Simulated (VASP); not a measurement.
**FeO (Wuestite): structure and properties in VASP**

What structure does FeO (Wuestite) take at this level, and what are its properties? The steps: magnetic order: ferromagnetic, magnetic order: antiferromagnetic, q = (0, 0, 1/2), magnetic order: antiferromagnetic, q = (1/2, 1/2, 0), the orders side by side, relaxing cell and atoms (PBEsol + U), second relaxation, single point with fields (PBEsol + U), band structure (PBEsol + U), total and projected DOS (PBEsol + U), volume scan with PBEsol + U, fit for PBEsol + U and vibrations at Γ (PBEsol + U). The start is a cell from a database of measured crystal structures.

Main program and level: VASP 6.6.1; PBEsol, DFT+U (Fe d 5 eV), spin-polarised from a ferromagnetic start (one magnetic atom a cell); plane waves and PAW (Fe, O), in the first sound run; inputs show where later runs differ.

The database entry behind the starting cell differs from later determinations by our own check (inexact against later determinations), so it need not match the best structure at ambient conditions.

### 1. The structure

Symmetry: Fm-3m, No. 225, cubic system. Conventional cell: a = 4.311 Å, b = 4.311 Å, c = 4.311 Å, α = 90.00°, β = 90.00°, γ = 90.00°. Nearest to Fe lie 6 O at 2.16 Å. Nearest to O lie 6 Fe at 2.16 Å. Farther neighbours and most contacts between anions are not listed.

Structure file:

```cif
data_structure
_symmetry_space_group_name_H-M 'P 1'
_symmetry_Int_Tables_number 1
_cell_length_a 3.0482
_cell_length_b 3.0482
_cell_length_c 3.0482
_cell_angle_alpha 60.000
_cell_angle_beta 60.000
_cell_angle_gamma 60.000
_cell_volume 20.03
loop_
_atom_site_label
_atom_site_type_symbol
_atom_site_fract_x
_atom_site_fract_y
_atom_site_fract_z
_atom_site_occupancy
Fe1 Fe 0.00000 0.00000 0.00000 1
O2 O 0.50000 0.50000 0.50000 1
```

### 2. Magnetic order: ferromagnetic

The properties of a magnet depend on its order, so a few collinear patterns are compared first on the cell as listed, beginning with all moments parallel. PBEsol restores the gradient expansion of exchange and is tuned for the cells of solids. A Hubbard U penalises fractional filling of the localised shell, which semilocal functionals favour.

Input file INCAR:

```
SYSTEM = FeO
PREC = Accurate
ENCUT = 520
EDIFF = 1E-06
NELM = 100
ISMEAR = 0
SIGMA = 0.05
LREAL = .FALSE.
ALGO = Normal
GGA = PS
NBANDS = 16
ISPIN = 2
MAGMOM = 3 0
LDAU = .TRUE.
LDAUTYPE = 2
LDAUL = 2 -1
LDAUU = 5 0
LDAUJ = 0 0
LDAUPRINT = 1
LASPH = .TRUE.
LMAXMIX = 4
LORBIT = 11
LWAVE = .FALSE.
LCHARG = .FALSE.
KPAR = 4
ISIF = 2
```

Input file POSCAR:

```
FeO
1.0
    0.0000000000      2.1554000000      2.1554000000
    2.1554000000      0.0000000000      2.1554000000
    2.1554000000      2.1554000000      0.0000000000
Fe O
1 1
Direct
    0.0000000000      0.0000000000      0.0000000000
    0.5000000000      0.5000000000      0.5000000000
```

Input file KPOINTS:

```
Automatic mesh
0
Gamma
9 9 9
0 0 0
```

The projector-augmented-wave data sets are Fe and O (PBE family, release 64).

Started as:

```sh
mpirun -np 4 vasp_std
```

The log of the run:

```text
[banner, memory and clock lines left out]
running    4 mpi-ranks, on    1 nodes
 distrk:  each k-point on    1 cores,    4 groups
 distr:  one band on    1 cores,    1 groups

 POSCAR found type information on POSCAR FeO
 POSCAR found :  2 types and       2 ions
|                                                                             |
|               ----> ADVICE to this user running VASP <----                  |
|                                                                             |
|     You enforced a specific xc type in the INCAR file but a different       |
|     [... a line on the potential file left out ...]
|     I HOPE YOU KNOW WHAT YOU ARE DOING!                                     |
|                                                                             |

 LDA part: xc-table for (Slater+PW92), standard interpolation
 POSCAR, INCAR and KPOINTS ok, starting setup
 FFT: planning ... GRIDC
 FFT: planning ... GRID_SOFT
 FFT: planning ... GRID
 WAVECAR not read
 entering main loop
       N       E                     dE             d eps       ncg     rms          rms(c)
DAV:   1     0.667255634812E+02    0.66726E+02   -0.68800E+03  2416   0.102E+03
DAV:   2    -0.110792466526E+02   -0.77805E+02   -0.65846E+02  2432   0.213E+02
DAV:   3    -0.150354200113E+02   -0.39562E+01   -0.39217E+01  2704   0.534E+01
DAV:   4    -0.150616488091E+02   -0.26229E-01   -0.26220E-01  2712   0.420E+00
DAV:   5    -0.150618613342E+02   -0.21253E-03   -0.21253E-03  2712   0.383E-01    0.186E+01
DAV:   6    -0.134282930671E+02    0.16336E+01   -0.13253E+01  2936   0.663E+01    0.244E+01
DAV:   7    -0.134396926659E+02   -0.11400E-01   -0.11696E+00  2400   0.234E+01    0.118E+01
DAV:   8    -0.134269439071E+02    0.12749E-01   -0.17233E-01  2864   0.413E+00    0.620E+00
DAV:   9    -0.134114275494E+02    0.15516E-01   -0.16951E-02  2696   0.142E+00    0.840E-01
DAV:  10    -0.134114996536E+02   -0.72104E-04   -0.37140E-03  3088   0.691E-01    0.117E-01
DAV:  11    -0.134116068804E+02   -0.10723E-03   -0.31667E-04  2712   0.194E-01    0.656E-02
DAV:  12    -0.134116414807E+02   -0.34600E-04   -0.12333E-05  2616   0.465E-02    0.261E-02
DAV:  13    -0.134116544481E+02   -0.12967E-04   -0.87656E-06  2560   0.327E-02    0.502E-03
DAV:  14    -0.134116546173E+02   -0.16925E-06   -0.74410E-07  1776   0.752E-03
   1 F= -.13411655E+02 E0= -.13410599E+02  d E =-.211171E-02  mag=     4.0027
```

Elapsed: 18 s, on 4 MPI ranks of AMD EPYC 7R43, shared host; peak memory 0.48 GiB; 70 s of CPU time.

Lines that name or quote the potential files are left out of all logs, and their timing lines are given in words.

Parts of OUTCAR (step 2):

```text
ion  position               nearest neighbor table
   1  0.000  0.000  0.000-   2 2.16   2 2.16   2 2.16   2 2.16   2 2.16   2 2.16
   2  0.500  0.500  0.500-   1 2.16   1 2.16   1 2.16   1 2.16   1 2.16   1 2.16

  LATTYP: Found a face centered cubic cell.
 ALAT       =     4.3108000000

 Subroutine GETGRP returns: Found 48 space group operations
 (whereof 48 operations were pure point group operations)

The static configuration has the point symmetry O_h .

 Found     35 irreducible k-points:

   k-points           NKPTS =     35   k-points in BZ     NKDIM =     35   number of bands    NBANDS=     16

   dimension x,y,z NGX =    24 NGY =   24 NGZ =   24
   dimension x,y,z NGXF=    48 NGYF=   48 NGZF=   48

   ENCUT  =  520.0 eV  38.22 Ry    6.18 a.u.   5.67  5.67  5.67*2*pi/ulx,y,z

   NELECT =      14.0000    total number of electrons

 k-points in reciprocal lattice and weights: Automatic mesh
   0.00000000  0.00000000  0.00000000       0.001
   0.11111111  0.00000000  0.00000000       0.011
   0.22222222  0.00000000  0.00000000       0.011
   0.33333333  0.00000000  0.00000000       0.011
   0.44444444  0.00000000  0.00000000       0.011
   0.11111111  0.11111111  0.00000000       0.008
   0.22222222  0.11111111  0.00000000       0.033
   0.33333333  0.11111111  0.00000000       0.033
   0.44444444  0.11111111  0.00000000       0.033
[...]
-0.33333333  0.44444444  0.11111111       0.033
  -0.33333333  0.44444444  0.22222222       0.033

atom =   1  type =  1  l = 2

 onsite density matrix

spin component  1

  0.9715 -0.0000 -0.0000 -0.0000  0.0000
 -0.0000  0.9715  0.0000 -0.0000  0.0000
 -0.0000  0.0000  1.0224 -0.0000 -0.0000
 -0.0000 -0.0000 -0.0000  0.9715  0.0000
  0.0000  0.0000 -0.0000  0.0000  1.0224

spin component  2

  0.3110 -0.0000  0.0000 -0.0000  0.0000
 -0.0000  0.3110  0.0000 -0.0000 -0.0000
  0.0000  0.0000  0.1049 -0.0000 -0.0000
 -0.0000 -0.0000 -0.0000  0.3110 -0.0000
  0.0000 -0.0000 -0.0000 -0.0000  0.1049

 occupancies and eigenvectors

  o =  0.1049  v =  0.0000  0.0000  0.0000  0.0000  0.0000  0.0000 -0.0000 -1.0000 -0.0000 -0.0100      0.0000  0.0000  0.0000  0.0000  0.0000  0.0000  0.0000  0.0000  0.0000  0.0000
  o =  0.1049  v =  0.0000  0.0000  0.0000  0.0000  0.0000  0.0000  0.0000 -0.0100  0.0000  1.0000      0.0000  0.0000  0.0000  0.0000  0.0000  0.0000  0.0000  0.0000  0.0000  0.0000
  o =  0.3110  v =  0.0000  0.0000  0.0000  0.0000  0.0000  0.0000  0.4401  0.0000 -0.8980 -0.0000      0.0000  0.0000  0.0000  0.0000  0.0000  0.0000  0.0000  0.0000  0.0000  0.0000
  o =  0.3110  v =  0.0000  0.0000  0.0000  0.0000  0.0000  0.0000  0.8980 -0.0000  0.4401 -0.0000      0.0000  0.0000  0.0000  0.0000  0.0000  0.0000  0.0000  0.0000  0.0000  0.0000
  o =  0.3110  v =  0.0000  0.0000  0.0000  0.0000  0.0000  1.0000  0.0000  0.0000  0.0000  0.0000      0.0000  0.0000  0.0000  0.0000  0.0000  0.0000  0.0000  0.0000  0.0000  0.0000
  o =  0.9715  v =  0.0000 -0.4713  0.0000 -0.8820  0.0000  0.0000  0.0000  0.0000  0.0000  0.0000      0.0000  0.0000  0.0000  0.0000  0.0000  0.0000  0.0000  0.0000  0.0000  0.0000
  o =  0.9715  v =  0.0000  0.8820  0.0000 -0.4713  0.0000  0.0000  0.0000  0.0000  0.0000  0.0000      0.0000  0.0000  0.0000  0.0000  0.0000  0.0000  0.0000  0.0000  0.0000  0.0000
  o =  0.9715  v =  1.0000  0.0000  0.0000  0.0000  0.0000  0.0000  0.0000  0.0000  0.0000  0.0000      0.0000  0.0000  0.0000  0.0000  0.0000  0.0000  0.0000  0.0000  0.0000  0.0000
  o =  1.0224  v =  0.0000 -0.0000 -0.0524  0.0000  0.9986  0.0000  0.0000  0.0000  0.0000  0.0000      0.0000  0.0000  0.0000  0.0000  0.0000  0.0000  0.0000  0.0000  0.0000  0.0000
  o =  1.0224  v =  0.0000  0.0000  0.9986  0.0000  0.0524  0.0000  0.0000  0.0000  0.0000  0.0000      0.0000  0.0000  0.0000  0.0000  0.0000  0.0000  0.0000  0.0000  0.0000  0.0000

 average (electrostatic) potential at core
       1 -44.3406       2 -70.0473

 E-fermi :   6.6830

 spin component 1
 k-point     1 :       0.0000    0.0000    0.0000
  band No.  band energies     occupation
    ...
      6      -0.3488      1.00000
      7       2.5222      1.00000
      8       2.5222      1.00000
      9       2.5222      1.00000
     10       6.1530      1.00000
     11      21.2090      0.00000
     12      21.2090      0.00000
     13      21.2090      0.00000
     14      21.4087      0.00000
     15      26.4807      0.00000
    ...

 k-point     2 :       0.1111    0.0000    0.0000
  band No.  band energies     occupation
    ...
      5      -0.2834      1.00000
      6      -0.2834      1.00000
      7       1.9347      1.00000
      8       2.8569      1.00000
      9       2.8569      1.00000
     10       7.0097      0.00000
     11      18.7134      0.00000
     12      21.1378      0.00000
     13      21.1378      0.00000
     14      23.5491      0.00000
    ...

 k-point     3 :       0.2222    0.0000    0.0000
  band No.  band energies     occupation
    ...
      5      -0.0821      1.00000
      6      -0.0821      1.00000
      7       1.3913      1.00000
      8       3.5283      1.00000
      9       3.5283      1.00000
     10       8.5075      0.00000
     11      16.4982      0.00000
     12      20.4030      0.00000
     13      20.4030      0.00000
     14      24.1001      0.00000
    ...

 k-point     4 :       0.3333    0.0000    0.0000
  band No.  band energies     occupation
    ...
      5       0.1566      1.00000
      6       0.1566      1.00000
      7       1.3997      1.00000
      8       4.1447      1.00000
      9       4.1447      1.00000
     10       9.6524      0.00000
     11      15.0224      0.00000
     12      19.2531      0.00000
     13      19.2531      0.00000
     14      24.0834      0.00000
    ...

 k-point     5 :       0.4444    0.0000    0.0000
  band No.  band energies     occupation
    ...
      5       0.3171      1.00000
      6       0.3171      1.00000
      7       1.5453      1.00000
      8       4.5032      1.00000
      9       4.5032      1.00000
     10      10.0424      0.00000
     11      14.5044      0.00000
     12      18.5236      0.00000
     13      18.5237      0.00000
     14      24.1697      0.00000
    ...

 k-point     6 :       0.1111    0.1111    0.0000
  band No.  band energies     occupation
    ...
      5      -0.3680      1.00000
      6      -0.3680      1.00000
      7       2.4152      1.00000
      8       2.5528      1.00000
      9       2.5528      1.00000
     10       7.3305      0.00000
     11      18.7096      0.00000
     12      20.7925      0.00000
     13      20.7925      0.00000
     14      22.4275      0.00000
    ...

  Total       -1.1073170     -1.1073170     -1.1073170     -0.0000000     -0.0000000      0.0000000
  in kB      -88.5867826    -88.5867826    -88.5867826     -0.0000000     -0.0000000      0.0000000
  external PRESSURE =     -88.5867826 kB  Pullay stress =       0.0000000 kB

  energy-cutoff  :      520.00
  volume of cell :       20.03
      direct lattice vectors                 reciprocal lattice vectors
     0.000000000  2.155400000  2.155400000    -0.231975503  0.231975503  0.231975503
     2.155400000  0.000000000  2.155400000     0.231975503 -0.231975503  0.231975503
     2.155400000  2.155400000  0.000000000     0.231975503  0.231975503 -0.231975503

 POSITION                                       TOTAL-FORCE (eV/Angst)
 -----------------------------------------------------------------------------------
      0.00000      0.00000      0.00000         0.000000      0.000000      0.000000
      2.15540      2.15540      2.15540        -0.000000     -0.000000     -0.000000
 -----------------------------------------------------------------------------------
    total drift:                                0.000000     -0.000000      0.000000

  FREE ENERGIE OF THE ION-ELECTRON SYSTEM (eV)
  ---------------------------------------------------
  free  energy   TOTEN  =       -13.4116546173 eV

  energy  without entropy=      -13.4095429108  energy(sigma->0) =      -13.41059876

 total charge
# of ion       s       p       d       tot
------------------------------------------
    1        0.299   0.374   6.078   6.752
    2        1.547   3.441   0.000   4.988
--------------------------------------------------
tot          1.846   3.815   6.078  11.739

 magnetization (x)
# of ion       s       p       d       tot
------------------------------------------
    1        0.025   0.020   3.811   3.856
    2        0.020   0.164   0.000   0.184
--------------------------------------------------
tot          0.045   0.184   3.811   4.040

[... 6 further parts left out ...]
```

The k-mesh is coarse for a metal. The PAW data sets were made with PBE, which is usual practice but a small mismatch for other functionals. At this level the cell is under a tension of 8.9 GPa, so at these settings it is away from equilibrium.

Numbers from this step:

| Quantity | Value |
| --- | --- |
| SCF cycles | 14 |
| electrons | 14 |
| bands | 16 |
| irreducible k-points | 35 |
| symmetry operations | 48 |
| free energy (TOTEN) | -13.41 eV |
| energy at zero smearing | -13.41 eV |
| Fermi energy | 6.683 eV |
| pressure | -8.859 GPa |
| moment of the cell, from the last line of the log | 4.003 μB |
| metallic | yes |

Spin moment in the PAW sphere by atom:

| atom | spin moment in the PAW sphere (μB) |
| --- | --- |
| Fe1 | 3.86 |
| O2 | 0.18 |

The run ends ferromagnetic with a largest moment of 3.86 μB, and the mesh shows no gap.

(Continued in part 2 of 11.)

[Lines on the potential files, build, host, timing and source positions are cut from VASP's logs without a mark.]

[Logs are printed without paths, hosts, clocks, repeated set-up lines and the standing remarks that a program may print on its own settings, such as how far it seeks lower states.]

[Hosts, paths, dates, database ids (printed as entryN), source tags and the programs' standing remarks are cut or masked in the printed files.]

[A measured line is paired with the nearest computed mode of its activity, which favours agreement.]

[In band tables of VASP the shares of atoms and orbitals are scaled to a sum of 1 inside the atoms' spheres.]
